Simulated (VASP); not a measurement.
# TaCo (Pm-3m) in VASP: notebook, part 2 of 2

VASP 6.6.1. Earlier steps stand in the parts before.

### Step 4. Single point, PBEsol, collinear spin, ferromagnetic start

Input file INCAR:

```
PREC = Accurate
ENCUT = 460
EDIFF = 1E-6
ISMEAR = -1
SIGMA = 0.15
LREAL = False
LASPH = True
NELM = 100
ALGO = Normal
ISIF = 2
LWAVE = False
LCHARG = False
ISPIN = 2
MAGMOM = 0 2
LORBIT = 11
LMAXMIX = 4
GGA = PS
NBANDS = 18
ADDGRID = False
```

Input file KPOINTS:

```
Automatic mesh
0
Gamma
  9 9 9
```

Input file POSCAR:

```
TaCo
1.0
    3.0683990000      0.0000000000      0.0000000000
    0.0000000000      3.0683990000      0.0000000000
    0.0000000000      0.0000000000      3.0683990000
Ta Co
1 1
Direct
    0.0000000000      0.0000000000      0.0000000000
    0.5000000000      0.5000000000      0.5000000000
```

Potentials or basis: VASP PAW PBE potentials, release 64 (Ta, Co).

On the command line:

```
$ cat potpaw_PBE.64/Ta/POTCAR potpaw_PBE.64/Co/POTCAR > POTCAR
$ mpirun -np 1 vasp_std > vasp.out
```

OUTCAR:

```text
PREC = Accurate
   ENCUT = 460
   EDIFF = 1E-6
   ISMEAR = -1
   LREAL = False
   LASPH = True
   NELM = 100
   ISIF = 2
   ISPIN = 2
   LORBIT = 11
   GGA = PS

 Found     35 irreducible k-points:

 Following reciprocal coordinates:
            Coordinates               Weight
  0.000000  0.000000  0.000000      1.000000
  0.111111  0.000000  0.000000      6.000000
  0.222222  0.000000  0.000000      6.000000
  0.333333  0.000000  0.000000      6.000000
  0.444444  0.000000  0.000000      6.000000
  0.111111  0.111111  0.000000     12.000000
   k-points           NKPTS =     35   k-points in BZ     NKDIM =     35   number of bands    NBANDS=     18
   number of dos      NEDOS =    301   number of ions     NIONS =      2
   total plane-waves  NPLWV =  13824
   dimension x,y,z NGX =    24 NGY =   24 NGZ =   24
   dimension x,y,z NGXF=    48 NGYF=   48 NGZF=   48
   ions per type =               1   1
   NGX,Y,Z   is equivalent  to a cutoff of  13.00, 13.00, 13.00 a.u.
   NGXF,Y,Z  is equivalent  to a cutoff of  26.01, 26.01, 26.01 a.u.
 SYSTEM =  unknown system
[... 309 lines left out ...]
      6       6.5806      0.99982
[... 10 lines left out ...]
     17      25.0081      0.00000
     18      26.3121      0.00000

 [... further k-points ...]

------------------------ aborting loop because EDIFF is reached ----------------------------------------

  FORCE on cell =-STRESS in cart. coord.  units (eV):
  Direction    XX          YY          ZZ          XY          YZ          ZX
  --------------------------------------------------------------------------------------
  -------------------------------------------------------------------------------------
  Total       -1.6404904     -1.6404904     -1.6404904      0.0000000      0.0000000     -0.0000000
  in kB      -90.9805973    -90.9805973    -90.9805973      0.0000000      0.0000000     -0.0000000
  external PRESSURE =     -90.9805973 kB  Pullay stress =       0.0000000 kB

 VOLUME and BASIS-vectors are now :
 -----------------------------------------------------------------------------
  energy-cutoff  :      460.00
  volume of cell :       28.89
      direct lattice vectors                 reciprocal lattice vectors
     3.068399000  0.000000000  0.000000000     0.325902857  0.000000000  0.000000000
     0.000000000  3.068399000  0.000000000     0.000000000  0.325902857  0.000000000
     0.000000000  0.000000000  3.068399000     0.000000000  0.000000000  0.325902857

 POSITION                                       TOTAL-FORCE (eV/Angst)
 -----------------------------------------------------------------------------------
      0.00000      0.00000      0.00000         0.000000      0.000000      0.000000
      1.53420      1.53420      1.53420         0.000000      0.000000      0.000000
 -----------------------------------------------------------------------------------
    total drift:                                0.000000      0.000000     -0.000000

  FREE ENERGIE OF THE ION-ELECTRON SYSTEM (eV)
  ---------------------------------------------------
  free  energy   TOTEN  =       -20.6086717730 eV

  energy  without entropy=      -20.4136472418  energy(sigma->0) =      -20.51115951

 total charge

# of ion       s       p       d       tot
------------------------------------------
    1        0.680   0.777   3.185   4.642
    2        0.521   0.497   7.323   8.342
--------------------------------------------------
tot          1.201   1.275  10.508  12.984

 magnetization (x)

# of ion       s       p       d       tot
------------------------------------------
    1       -0.000  -0.008   0.141   0.132
    2        0.024   0.016   0.950   0.990
--------------------------------------------------
tot          0.024   0.008   1.090   1.122
```

OSZICAR:

```text
N       E                     dE             d eps       ncg     rms          rms(c)
DAV:   1     0.411810250953E+02    0.41181E+02   -0.53097E+03  2560   0.744E+02
DAV:   2    -0.199893895021E+02   -0.61170E+02   -0.52981E+02  2672   0.156E+02
DAV:   3    -0.227763152902E+02   -0.27869E+01   -0.26432E+01  2962   0.365E+01
DAV:   4    -0.228060066156E+02   -0.29691E-01   -0.29641E-01  3078   0.331E+00
DAV:   5    -0.228066344289E+02   -0.62781E-03   -0.62775E-03  3020   0.545E-01    0.204E+01
DAV:   6    -0.308076249413E+02   -0.80010E+01   -0.59010E+01  2866   0.104E+02    0.286E+01
DAV:   7    -0.208820890615E+02    0.99255E+01   -0.23123E+01  3030   0.612E+01    0.641E+00
DAV:   8    -0.208220384922E+02    0.60051E-01   -0.17966E+00  3544   0.120E+01    0.524E+00
DAV:   9    -0.206167540166E+02    0.20528E+00   -0.89957E-01  3080   0.115E+01    0.114E+00
DAV:  10    -0.206080984737E+02    0.86555E-02   -0.29151E-02  3504   0.183E+00    0.461E-01
DAV:  11    -0.206081974867E+02   -0.99013E-04   -0.41174E-03  3382   0.513E-01    0.345E-01
DAV:  12    -0.206082355959E+02   -0.38109E-04   -0.15268E-03  3144   0.444E-01    0.164E-01
DAV:  13    -0.206086156889E+02   -0.38009E-03   -0.12476E-03  3308   0.365E-01    0.124E-01
DAV:  14    -0.206087328887E+02   -0.11720E-03   -0.93880E-04  3422   0.339E-01    0.105E-01
DAV:  15    -0.206086818172E+02    0.51072E-04   -0.10772E-04  3630   0.106E-01    0.543E-02
DAV:  16    -0.206086714397E+02    0.10378E-04   -0.64714E-05  3134   0.629E-02    0.827E-03
DAV:  17    -0.206086717730E+02   -0.33334E-06   -0.68137E-06  1952   0.194E-02
   1 F= -.20608672E+02 E0= -.20511160E+02  d E =-.195025E+00  mag=     1.1337
```

These settings aren't checked as converged: the numbers below hold their error.

What came out:

* Free energy: -20.6087 eV
* Pressure: -9.1 GPa
* Band gap on the k mesh: none (metal or under the smearing width)
* Net moment: 1.13 μB per cell
* Site moments: Ta +0.13; Co +0.99 μB
* Valence electrons inside the program's atomic spheres: Ta 4.64; Co 8.34

Caveat: the PAW data sets were made with another functional, which shifts forces and pressure a little.

### Step 5. Single point, PBEsol, collinear spin, ferromagnetic start

INCAR is that of step 4.

KPOINTS is that of step 4.

Input file POSCAR:

```
TaCo
1.0
    3.0683990000      0.0000000000      0.0000000000
    0.0000000000      3.0683990000      0.0000000000
    0.0000000000      0.0000000000      3.0683990000
Ta Co
1 1
Direct
    0.0302610000      0.0043770000     -0.0079990000
    0.4664700000      0.4627680000      0.5181730000
```

On the command line:

```
$ cat potpaw_PBE.64/Ta/POTCAR potpaw_PBE.64/Co/POTCAR > POTCAR
$ mpirun -np 1 vasp_std > vasp.out
```

The run converged, but some of its settings lie outside the range that counts as converged, so its numbers aren't taken as properties of the crystal.

Results:

```yaml
Free_energy: -20.5040 eV
Pressure: -7.9 GPa
Largest_force: 0.781 eV/Å
Band_gap_on_the_k_mesh: none (metal or under the smearing width)
Net_moment: 0.15 μB per cell
Site_moments: Ta +0.01; Co +0.13 μB
Valence_electrons_inside_the_program's_atomic_spheres: Ta 4.68; Co 8.40
```

Caveat: the PAW data sets were made with another functional, which shifts forces and pressure a little.
